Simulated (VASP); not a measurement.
# A VASP study of CoCuAs2 (PBE + U): structure first, properties next

What structure does CoCuAs2 take at this level, and what are its properties? The steps: rough relaxation of the start cell, full relaxation (PBE + U), second relaxation, single point with fields (PBE + U), bands along the symmetry lines (PBE + U), density of states (PBE + U), vibrations at Γ (PBE + U), volume scan with PBE + U, fit for PBE + U and band structure (PBE + U), changed input. The cell is invented: it takes the structure of a Materials Project entry for CoNiAs2 (space group 164 there), with some of its atoms replaced by other elements, volume scaled by an estimate. It may not be a known or stable phase.

Calculated with VASP 6.6.1; PBE, DFT+U (Co d 4.5 eV, Cu d 5 eV), spin-polarised from a ferrimagnetic start; plane waves and PAW (As, Cu, Co), in the first sound run; inputs show where later runs differ.

### 1. The structure

Before any relaxation, the start is as follows. The structure is trigonal, space group P-3m1 (No. 164). Conventional cell: a = 3.716 Å, b = 3.716 Å, c = 5.154 Å, α = 90.00°, β = 90.00°, γ = 120.00°. Nearest to As lie 3 Co at 2.48 Å and 3 Cu at 2.53 Å. Cu has 6 As at 2.53 Å and 2 Co at 2.58 Å nearest. Nearest to Co lie 6 As at 2.48 Å and 2 Cu at 2.58 Å. It derives from CoNiAs2. it takes the structure of a Materials Project entry for CoNiAs2 (space group 164 there), with some of its atoms replaced by other elements, volume scaled by an estimate. Farther neighbours are not listed.

### 2. Rough relaxation of the start cell

The start is only an estimate, so a cheap relaxation brings it near a minimum before any careful run. PBE, the usual starting point, adds the gradient of the density. A Hubbard U penalises fractional filling of the localised shell, which semilocal functionals favour.

INCAR reads:

```
SYSTEM = CoCuAs2
PREC = Normal
ENCUT = 400
EDIFF = 1E-05
NELM = 60
ISMEAR = 0
SIGMA = 0.05
LREAL = .FALSE.
ALGO = Fast
GGA = PE
NBANDS = 23
ISPIN = 2
MAGMOM = 0 0 0.6 -2
LDAU = .TRUE.
LDAUTYPE = 2
LDAUL = -1 2 2
LDAUU = 0 5 4.5
LDAUJ = 0 0 0
LDAUPRINT = 1
LASPH = .TRUE.
LMAXMIX = 4
LORBIT = 11
LWAVE = .FALSE.
LCHARG = .FALSE.
KPAR = 2
IBRION = 2
NSW = 40
ISIF = 3
EDIFFG = -0.04
```

POSCAR reads:

```
CoCuAs2
1.0
    3.7159740000      0.0000000000      0.0000000000
   -1.8579870000      3.2181280000      0.0000000000
    0.0000000000      0.0000000000      5.1537180000
As Cu Co
2 1 1
Direct
    0.6666666700      0.3333333300      0.2597460000
    0.3333333300      0.6666666700      0.7402540000
    0.0000000000      0.0000000000      0.0000000000
    0.0000000000      0.0000000000      0.5000000000
```

KPOINTS reads:

```
Automatic mesh
0
Gamma
5 5 3
0 0 0
```

The projector-augmented-wave data sets are As, Cu and Co (PBE family, release 64).

Started as:

```sh
$ mpirun -np 2 vasp_std
```

The program printed:

```text
[banner, memory and clock lines left out]
running    2 mpi-ranks, on    1 nodes
 distrk:  each k-point on    1 cores,    2 groups
 distr:  one band on    1 cores,    1 groups

 POSCAR found type information on POSCAR AsCuCo
 POSCAR found :  3 types and       4 ions
 LDA part: xc-table for (Slater+PW92), standard interpolation
 POSCAR, INCAR and KPOINTS ok, starting setup
 FFT: planning ... GRIDC
 FFT: planning ... GRID_SOFT
 FFT: planning ... GRID
 WAVECAR not read
 entering main loop
       N       E                     dE             d eps       ncg     rms          rms(c)
DAV:   1     0.180972532980E+03    0.18097E+03   -0.11239E+04  1104   0.127E+03
DAV:   2    -0.338165785225E+01   -0.18435E+03   -0.17407E+03  1132   0.275E+02
DAV:   3    -0.154021698610E+02   -0.12021E+02   -0.11584E+02  1372   0.881E+01
DAV:   4    -0.157139397678E+02   -0.31177E+00   -0.31054E+00  1223   0.133E+01
DAV:   5    -0.157245972810E+02   -0.10658E-01   -0.10656E-01  1618   0.267E+00    0.126E+01
RMM:   6    -0.187560834202E+02   -0.30315E+01   -0.19275E+01  1106   0.511E+01    0.213E+01
RMM:   7    -0.148262636072E+02    0.39298E+01   -0.54487E+00  1104   0.258E+01    0.336E+00
RMM:   8    -0.148872269053E+02   -0.60963E-01   -0.56908E-01  1105   0.104E+01    0.286E+00
RMM:   9    -0.149533606611E+02   -0.66134E-01   -0.19492E-01  1107   0.475E+00    0.205E+00
RMM:  10    -0.150873398075E+02   -0.13398E+00   -0.92717E-02  1122   0.312E+00    0.272E+00
RMM:  11    -0.151263972237E+02   -0.39057E-01   -0.22019E-02  1153   0.140E+00    0.241E+00
RMM:  12    -0.152558977768E+02   -0.12950E+00   -0.78155E-02  1232   0.239E+00    0.118E+00
RMM:  13    -0.152989392404E+02   -0.43041E-01   -0.31548E-02  1123   0.154E+00    0.471E-01
RMM:  14    -0.153083056996E+02   -0.93665E-02   -0.74250E-03  1117   0.860E-01    0.223E-01
RMM:  15    -0.153123187821E+02   -0.40131E-02   -0.22156E-03  1151   0.478E-01    0.179E-01
RMM:  16    -0.153132126834E+02   -0.89390E-03   -0.95141E-04  1151   0.333E-01    0.152E-01
RMM:  17    -0.153139964919E+02   -0.78381E-03   -0.62916E-04  1148   0.234E-01    0.714E-02
RMM:  18    -0.153141349651E+02   -0.13847E-03   -0.35373E-04  1140   0.147E-01    0.161E-02
RMM:  19    -0.153141513226E+02   -0.16357E-04   -0.75708E-05  1033   0.762E-02    0.839E-03
RMM:  20    -0.153141532645E+02   -0.19419E-05   -0.22711E-05   813   0.408E-02
   1 F= -.15314153E+02 E0= -.15313136E+02  d E =-.153142E+02  mag=    -1.2857
 curvature:   0.00 expect dE= 0.000E+00 dE for cont linesearch  0.000E+00
 trial: gam= 0.00000 g(F)=  0.126E-01 g(S)=  0.246E-01 ort = 0.000E+00 (trialstep = 0.100E+01)
 search vector abs. value=  0.371E-01
 bond charge predicted
       N       E                     dE             d eps       ncg     rms          rms(c)
DAV:   1    -0.156660710475E+02   -0.35192E+00   -0.51390E+00  1336   0.477E+01    0.466E+00
RMM:   2    -0.155797128804E+02    0.86358E-01   -0.24213E+00  1104   0.207E+01    0.418E+00
RMM:   3    -0.153664866889E+02    0.21323E+00   -0.48470E-01  1104   0.851E+00    0.152E+00
RMM:   4    -0.153402639858E+02    0.26223E-01   -0.40055E-02  1116   0.213E+00    0.736E-01
RMM:   5    -0.153330571230E+02    0.72069E-02   -0.24818E-02  1131   0.177E+00    0.144E-01
RMM:   6    -0.153336534375E+02   -0.59631E-03   -0.80914E-03  1205   0.714E-01    0.112E-01
RMM:   7    -0.153337490316E+02   -0.95594E-04   -0.20693E-03  1243   0.320E-01    0.659E-02
RMM:   8    -0.153337627158E+02   -0.13684E-04   -0.31806E-04  1117   0.193E-01    0.367E-02
RMM:   9    -0.153337654494E+02   -0.27336E-05   -0.11657E-04  1109   0.954E-02    0.188E-02
RMM:  10    -0.153337666977E+02   -0.12483E-05   -0.34247E-05   867   0.476E-02
   2 F= -.15333767E+02 E0= -.15332976E+02  d E =-.196134E-01  mag=    -1.2850
[...]
3 F= -.15333810E+02 E0= -.15333031E+02  d E =-.196572E-01  mag=    -1.2846
[...]
4 F= -.15341063E+02 E0= -.15340238E+02  d E =-.725256E-02  mag=    -1.2892
 trial-energy change:   -0.007253  1 .order   -0.007199   -0.009155   -0.005243
 step:   2.1640(harm=  2.3667)  dis= 0.03497  next Energy=   -15.344130 (dE=-0.103E-01)
 bond charge predicted
       N       E                     dE             d eps       ncg     rms          rms(c)
DAV:   1    -0.153468825280E+02   -0.58242E-02   -0.31922E-01  1412   0.709E+00    0.602E-01
RMM:   2    -0.153476507201E+02   -0.76819E-03   -0.46115E-02  1104   0.262E+00    0.535E-01
RMM:   3    -0.153443329365E+02    0.33178E-02   -0.11424E-02  1119   0.128E+00    0.187E-01
RMM:   4    -0.153443002553E+02    0.32681E-04   -0.24253E-03  1156   0.368E-01    0.962E-02
RMM:   5    -0.153442772669E+02    0.22988E-04   -0.78729E-04  1138   0.295E-01    0.354E-02
RMM:   6    -0.153442974188E+02   -0.20152E-04   -0.27306E-04  1152   0.152E-01    0.225E-02
RMM:   7    -0.153443054497E+02   -0.80309E-05   -0.80926E-05   974   0.594E-02
   5 F= -.15344305E+02 E0= -.15343283E+02  d E =-.104950E-01  mag=    -1.2963
 curvature:  -1.43 expect dE=-0.906E-04 dE for cont linesearch -0.243E-04
 trial: gam=-0.05326 g(F)=  0.136E-04 g(S)=  0.497E-04 ort = 0.436E-03 (trialstep = 0.124E+01)
 search vector abs. value=  0.486E-04
 reached required accuracy - stopping structural energy minimisation
```

Elapsed: 35 s, on 2 MPI ranks of Intel Xeon 6975P-C (Granite Rapids), shared host; peak memory 0.28 GiB.

Lines that name or quote the potential files are left out of all logs, and their timing lines are given in words.

Parts of OUTCAR (step 2):

```text
ion  position               nearest neighbor table
   1  0.667  0.333  0.260-   4 2.48   4 2.48   4 2.48   3 2.53   3 2.53   3 2.53
   2  0.333  0.667  0.740-   4 2.48   4 2.48   4 2.48   3 2.53   3 2.53   3 2.53
   3  0.000  0.000  0.000-   1 2.53   2 2.53   1 2.53   2 2.53   1 2.53   2 2.53   4 2.58   4 2.58

  LATTYP: Found a hexagonal cell.
 ALAT       =     3.7159740000
 C/A-ratio  =     1.3869090580

 Subroutine GETGRP returns: Found 12 space group operations
 (whereof 12 operations were pure point group operations)

The static configuration has the point symmetry D_3d.

 Found     12 irreducible k-points:

   k-points           NKPTS =     12   k-points in BZ     NKDIM =     12   number of bands    NBANDS=     23

   dimension x,y,z NGX =    18 NGY =   18 NGZ =   28
   dimension x,y,z NGXF=    36 NGYF=   36 NGZF=   56

   ENCUT  =  400.0 eV  29.40 Ry    5.42 a.u.   6.06  6.06  8.40*2*pi/ulx,y,z

   NELECT =      30.0000    total number of electrons

 k-points in reciprocal lattice and weights: Automatic mesh
   0.00000000  0.00000000  0.00000000       0.013
   0.20000000  0.00000000  0.00000000       0.080
   0.40000000  0.00000000  0.00000000       0.080
   0.20000000  0.20000000  0.00000000       0.080
   0.40000000  0.20000000  0.00000000       0.080
   0.00000000  0.00000000  0.33333333       0.027
   0.20000000  0.00000000  0.33333333       0.080
   0.00000000  0.20000000  0.33333333       0.080
   0.40000000  0.00000000  0.33333333       0.080
   0.00000000  0.40000000  0.33333333       0.080
   0.20000000  0.20000000  0.33333333       0.160
   0.40000000  0.20000000  0.33333333       0.160

atom =   3  type =  2  l = 2

 onsite density matrix

spin component  1

  0.9418  0.0000  0.0000 -0.0061 -0.0000
  0.0000  0.9461 -0.0000 -0.0000 -0.0061
  0.0000 -0.0000  0.9257 -0.0000  0.0000
 -0.0061 -0.0000 -0.0000  0.9461  0.0000
 -0.0000 -0.0061  0.0000  0.0000  0.9418

spin component  2

  0.9375 -0.0000  0.0000 -0.0151 -0.0000
 -0.0000  0.9262 -0.0000 -0.0000 -0.0151
  0.0000 -0.0000  0.9448  0.0000  0.0000
 -0.0151 -0.0000  0.0000  0.9262 -0.0000
 -0.0000 -0.0151  0.0000 -0.0000  0.9375

 occupancies and eigenvectors

  o =  0.9157  v =  0.0000  0.0000  0.0000  0.0000  0.0000  0.5693  0.0000 -0.0000  0.8221  0.0000      0.0000  0.0000  0.0000  0.0000  0.0000  0.0000  0.0000  0.0000  0.0000  0.0000
  o =  0.9157  v =  0.0000  0.0000  0.0000  0.0000  0.0000  0.0000  0.8221 -0.0000 -0.0000  0.5693      0.0000  0.0000  0.0000  0.0000  0.0000  0.0000  0.0000  0.0000  0.0000  0.0000
  o =  0.9257  v = -0.0000 -0.0000  1.0000 -0.0000 -0.0000  0.0000  0.0000  0.0000  0.0000  0.0000      0.0000  0.0000  0.0000  0.0000  0.0000  0.0000  0.0000  0.0000  0.0000  0.0000
  o =  0.9375  v = -0.8147 -0.0000 -0.0000 -0.5798 -0.0000  0.0000  0.0000  0.0000  0.0000  0.0000      0.0000  0.0000  0.0000  0.0000  0.0000  0.0000  0.0000  0.0000  0.0000  0.0000
  o =  0.9375  v = -0.0000  0.5798  0.0000 -0.0000  0.8147  0.0000  0.0000  0.0000  0.0000  0.0000      0.0000  0.0000  0.0000  0.0000  0.0000  0.0000  0.0000  0.0000  0.0000  0.0000
  o =  0.9448  v =  0.0000  0.0000  0.0000  0.0000  0.0000  0.0000 -0.0000 -1.0000 -0.0000  0.0000      0.0000  0.0000  0.0000  0.0000  0.0000  0.0000  0.0000  0.0000  0.0000  0.0000
  o =  0.9480  v =  0.0000  0.0000  0.0000  0.0000  0.0000 -0.8221  0.0000 -0.0000  0.5693  0.0000      0.0000  0.0000  0.0000  0.0000  0.0000  0.0000  0.0000  0.0000  0.0000  0.0000
  o =  0.9480  v =  0.0000  0.0000  0.0000  0.0000  0.0000  0.0000 -0.5693  0.0000 -0.0000  0.8221      0.0000  0.0000  0.0000  0.0000  0.0000  0.0000  0.0000  0.0000  0.0000  0.0000
  o =  0.9504  v = -0.5798  0.0000 -0.0000  0.8147 -0.0000  0.0000  0.0000  0.0000  0.0000  0.0000      0.0000  0.0000  0.0000  0.0000  0.0000  0.0000  0.0000  0.0000  0.0000  0.0000
  o =  0.9504  v =  0.0000  0.8147 -0.0000 -0.0000 -0.5798  0.0000  0.0000  0.0000  0.0000  0.0000      0.0000  0.0000  0.0000  0.0000  0.0000  0.0000  0.0000  0.0000  0.0000  0.0000

atom =   4  type =  3  l = 2

 onsite density matrix

spin component  1

  0.6676  0.0000 -0.0000  0.2098  0.0000
  0.0000  0.7442  0.0000 -0.0000  0.2098
 -0.0000  0.0000  0.0828  0.0000  0.0000
  0.2098 -0.0000  0.0000  0.7442 -0.0000
  0.0000  0.2098  0.0000 -0.0000  0.6676

spin component  2

  0.9020  0.0000 -0.0000  0.0286 -0.0000
  0.0000  0.8985  0.0000  0.0000  0.0286
 -0.0000  0.0000  0.9418  0.0000  0.0000
  0.0286  0.0000  0.0000  0.8985  0.0000
 -0.0000  0.0286  0.0000  0.0000  0.9020

 occupancies and eigenvectors

  o =  0.0828  v =  0.0000 -0.0000 -1.0000  0.0000  0.0000  0.0000  0.0000  0.0000  0.0000  0.0000      0.0000  0.0000  0.0000  0.0000  0.0000  0.0000  0.0000  0.0000  0.0000  0.0000
  o =  0.4926  v = -0.7680  0.0000 -0.0000  0.6405  0.0000  0.0000  0.0000  0.0000  0.0000  0.0000      0.0000  0.0000  0.0000  0.0000  0.0000  0.0000  0.0000  0.0000  0.0000  0.0000
  o =  0.4926  v =  0.0000 -0.6405  0.0000  0.0000  0.7680  0.0000  0.0000  0.0000  0.0000  0.0000      0.0000  0.0000  0.0000  0.0000  0.0000  0.0000  0.0000  0.0000  0.0000  0.0000
  o =  0.8716  v =  0.0000  0.0000  0.0000  0.0000  0.0000 -0.6850  0.0000 -0.0000  0.7285 -0.0000      0.0000  0.0000  0.0000  0.0000  0.0000  0.0000  0.0000  0.0000  0.0000  0.0000
  o =  0.8716  v =  0.0000  0.0000  0.0000  0.0000  0.0000  0.0000 -0.7285 -0.0000  0.0000  0.6850      0.0000  0.0000  0.0000  0.0000  0.0000  0.0000  0.0000  0.0000  0.0000  0.0000
  o =  0.9192  v = -0.6405  0.0000  0.0000 -0.7680 -0.0000  0.0000  0.0000  0.0000  0.0000  0.0000      0.0000  0.0000  0.0000  0.0000  0.0000  0.0000  0.0000  0.0000  0.0000  0.0000
  o =  0.9192  v =  0.0000  0.7680  0.0000  0.0000  0.6405  0.0000  0.0000  0.0000  0.0000  0.0000      0.0000  0.0000  0.0000  0.0000  0.0000  0.0000  0.0000  0.0000  0.0000  0.0000
  o =  0.9289  v =  0.0000  0.0000  0.0000  0.0000  0.0000 -0.7285 -0.0000  0.0000 -0.6850  0.0000      0.0000  0.0000  0.0000  0.0000  0.0000  0.0000  0.0000  0.0000  0.0000  0.0000
  o =  0.9289  v =  0.0000  0.0000  0.0000  0.0000  0.0000  0.0000 -0.6850  0.0000  0.0000 -0.7285      0.0000  0.0000  0.0000  0.0000  0.0000  0.0000  0.0000  0.0000  0.0000  0.0000
  o =  0.9418  v =  0.0000  0.0000  0.0000  0.0000  0.0000  0.0000 -0.0000 -1.0000 -0.0000 -0.0000      0.0000  0.0000  0.0000  0.0000  0.0000  0.0000  0.0000  0.0000  0.0000  0.0000

 average (electrostatic) potential at core
       1 -48.1890       2 -48.1890       3 -63.6389       4 -81.5954

 E-fermi :   6.6983

 spin component 1
 k-point     1 :       0.0000    0.0000    0.0000
  band No.  band energies     occupation
    ...
      8       2.7554      1.00000
      9       4.0377      1.00000
     10       4.0377      1.00000
     11       4.7599      1.00000
     12       4.7599      1.00000
     13       7.1426      0.00000
     14       7.1426      0.00000
     15       8.7541      0.00000
     16       9.0488      0.00000
     17       9.6489      0.00000
    ...

 k-point     2 :       0.2000    0.0000    0.0000
  band No.  band energies     occupation
    ...
     10       4.0558      1.00000
     11       4.4340      1.00000
     12       4.6843      1.00000
     13       5.1272      1.00000
     14       6.4347      1.00000
     15       8.0294      0.00000
     16       8.7665      0.00000
     17       9.3775      0.00000
     18       9.8906      0.00000
     19      11.7284      0.00000
    ...

 k-point     3 :       0.4000    0.0000    0.0000
  band No.  band energies     occupation
    ...
     11       4.1011      1.00000
     12       4.2293      1.00000
     13       4.3646      1.00000
     14       5.7542      1.00000
     15       6.1937      1.00000
     16       7.6403      0.00000
     17       9.3167      0.00000
     18      10.0747      0.00000
     19      11.1690      0.00000
     20      12.2289      0.00000
    ...

 k-point     4 :       0.2000    0.2000    0.0000
  band No.  band energies     occupation
    ...
     10       3.3654      1.00000
     11       4.2044      1.00000
     12       4.3266      1.00000
     13       5.1846      1.00000
     14       5.4727      1.00000
     15       7.5014      0.00000
     16       8.2156      0.00000
     17       8.4643      0.00000
     18       8.9764      0.00000
     19      11.5590      0.00000
    ...

 k-point     5 :       0.4000    0.2000    0.0000
  band No.  band energies     occupation
    ...
     11       4.1005      1.00000
     12       4.2775      1.00000
     13       4.6300      1.00000
     14       5.7408      1.00000
     15       5.9284      1.00000
     16       7.4284      0.00000
     17       8.2427      0.00000
     18       8.4541      0.00000
     19      10.9813      0.00000
     20      12.8259      0.00000
    ...

 k-point     6 :       0.0000    0.0000    0.3333
  band No.  band energies     occupation
    ...
      9       3.9664      1.00000
     10       3.9664      1.00000
     11       4.2935      1.00000
     12       4.2935      1.00000
     13       6.6914      0.57652
     14       7.7292      0.00000
     15       7.7292      0.00000
     16       8.4422      0.00000
     17       9.6634      0.00000
     18       9.6634      0.00000
    ...

  Total       -0.0449480     -0.0449480      0.0090264      0.0000000      0.0000000      0.0000000
  in kB       -1.1408076     -1.1408077      0.2290967      0.0000000      0.0000000      0.0000000
  external PRESSURE =      -0.6841729 kB  Pullay stress =       0.0000000 kB

  energy-cutoff  :      400.00
  volume of cell :       63.13
      direct lattice vectors                 reciprocal lattice vectors
     3.750952578  0.000000000  0.000000000     0.266598945  0.153920967  0.000000000
    -1.875476289  3.248420340  0.000000000     0.000000000  0.307841934  0.000000000
     0.000000000 -0.000000000  5.180773017     0.000000000  0.000000000  0.193021388

 POSITION                                       TOTAL-FORCE (eV/Angst)
 -----------------------------------------------------------------------------------
      1.87548      1.08281      1.39903        -0.000000     -0.000000      0.011876
     -0.00000      2.16561      3.78174         0.000000      0.000000     -0.011876
     -0.00000      0.00000      0.00000         0.000000      0.000000      0.000000
     -1.87548      3.24842      2.59039         0.000000     -0.000000      0.000000
 -----------------------------------------------------------------------------------
    total drift:                               -0.000000      0.000000     -0.000000

  FREE ENERGIE OF THE ION-ELECTRON SYSTEM (eV)
  ---------------------------------------------------
  free  energy   TOTEN  =       -15.3443054497 eV

  energy  without entropy=      -15.3422598307  energy(sigma->0) =      -15.34328264

 reached required accuracy - stopping structural energy minimisation

 total charge
# of ion       s       p       d       tot
------------------------------------------
    1        1.258   1.411   0.052   2.720
    2        1.258   1.411   0.052   2.720
    3        0.389   0.346   9.352  10.087
    4        0.414   0.466   7.421   8.301
--------------------------------------------------
tot          3.318   3.633  16.876  23.827

 magnetization (x)
# of ion       s       p       d       tot
------------------------------------------
    1       -0.006   0.106   0.001   0.100
    2       -0.006   0.106   0.001   0.100
    3       -0.006   0.005   0.029   0.029
    4       -0.012  -0.008  -1.636  -1.656
--------------------------------------------------
tot         -0.031   0.209  -1.605  -1.427

[... 6 further parts left out ...]
```

The magnetic state follows from one typed start and may not be the lowest. The k-mesh is coarse for a metal. A U on the itinerant d states of such a compound is hard to justify; it moves the bands at the Fermi level and favours large moments. This relaxation is a rough one on cheap settings, only to bring the start near its minimum. The run keeps the 12 symmetry operations of its start, so it cannot find a distortion of lower symmetry.

The steps of the relaxation:

```tsv
step	energy less that of the first step (eV)	largest force (eV/Å)	pressure (GPa)	volume (Å³)
1	0.0000	0.3608	2.13	61.63
2	-0.0196	0.2565	-0.59	63.48
3	-0.0197	0.2491	-0.73	63.59
4	-0.0269	0.1402	-0.50	63.37
5	-0.0302	0.0119	-0.07	63.13
```

```tsv
conventional cell, symmetrised	before	after	change
a (Å)	3.716	3.751	+0.9 %
b (Å)	3.716	3.751	+0.9 %
c (Å)	5.154	5.181	+0.5 %
volume (Å³/atom)	15.41	15.78	+2.4 %
```

The atoms that moved most (Å, as changes of fractional coordinates times the final cell):

```tsv
atom	dx	dy	dz	length
As1	0.000	0.000	0.053	0.053
As2	0.000	0.000	-0.053	0.053
```

The relaxed structure:

```xyz
4
Lattice="3.7510 0.0000 0.0000 -1.8755 3.2484 0.0000 0.0000 0.0000 5.1808" Properties=species:S:1:pos:R:3 pbc="T T T"
As    1.8755    1.0828    1.3990
As    0.0000    2.1656    3.7817
Cu    0.0000    0.0000    0.0000
Co    0.0000    0.0000    2.5904
```

This step gave:

- electrons: 30
- bands: 23
- irreducible k-points: 12
- symmetry operations: 12
- free energy (TOTEN): -15.34 eV
- energy at zero smearing: -15.34 eV
- Fermi energy: 6.698 eV
- pressure: -0.06842 GPa
- moment of the cell, from the last line of the log: -1.296 μB
- metallic: yes
- SCF cycles over all ionic steps: 50

Spin moment in the PAW sphere by atom:

```tsv
atom	spin moment in the PAW sphere (μB)
As1	0.10
As2	0.10
Cu3	0.03
Co4	-1.66
```

It ends with a largest force of 0.012 eV/Å and a pressure of -0.07 GPa.

(Part 1 of 11 ends here.)

[Lines on the potential files, build, host, timing and source positions are cut from VASP's logs without a mark.]

[Logs are printed without paths, hosts, clocks, repeated set-up lines and the standing remarks that a program may print on its own settings, such as how far it seeks lower states.]

[Hosts, paths, dates, database ids (printed as entryN), source tags and the programs' standing remarks are cut or masked in the printed files.]

[A measured line is paired with the nearest computed mode of its activity, which favours agreement.]

[In band tables of VASP the shares of atoms and orbitals are scaled to a sum of 1 inside the atoms' spheres.]
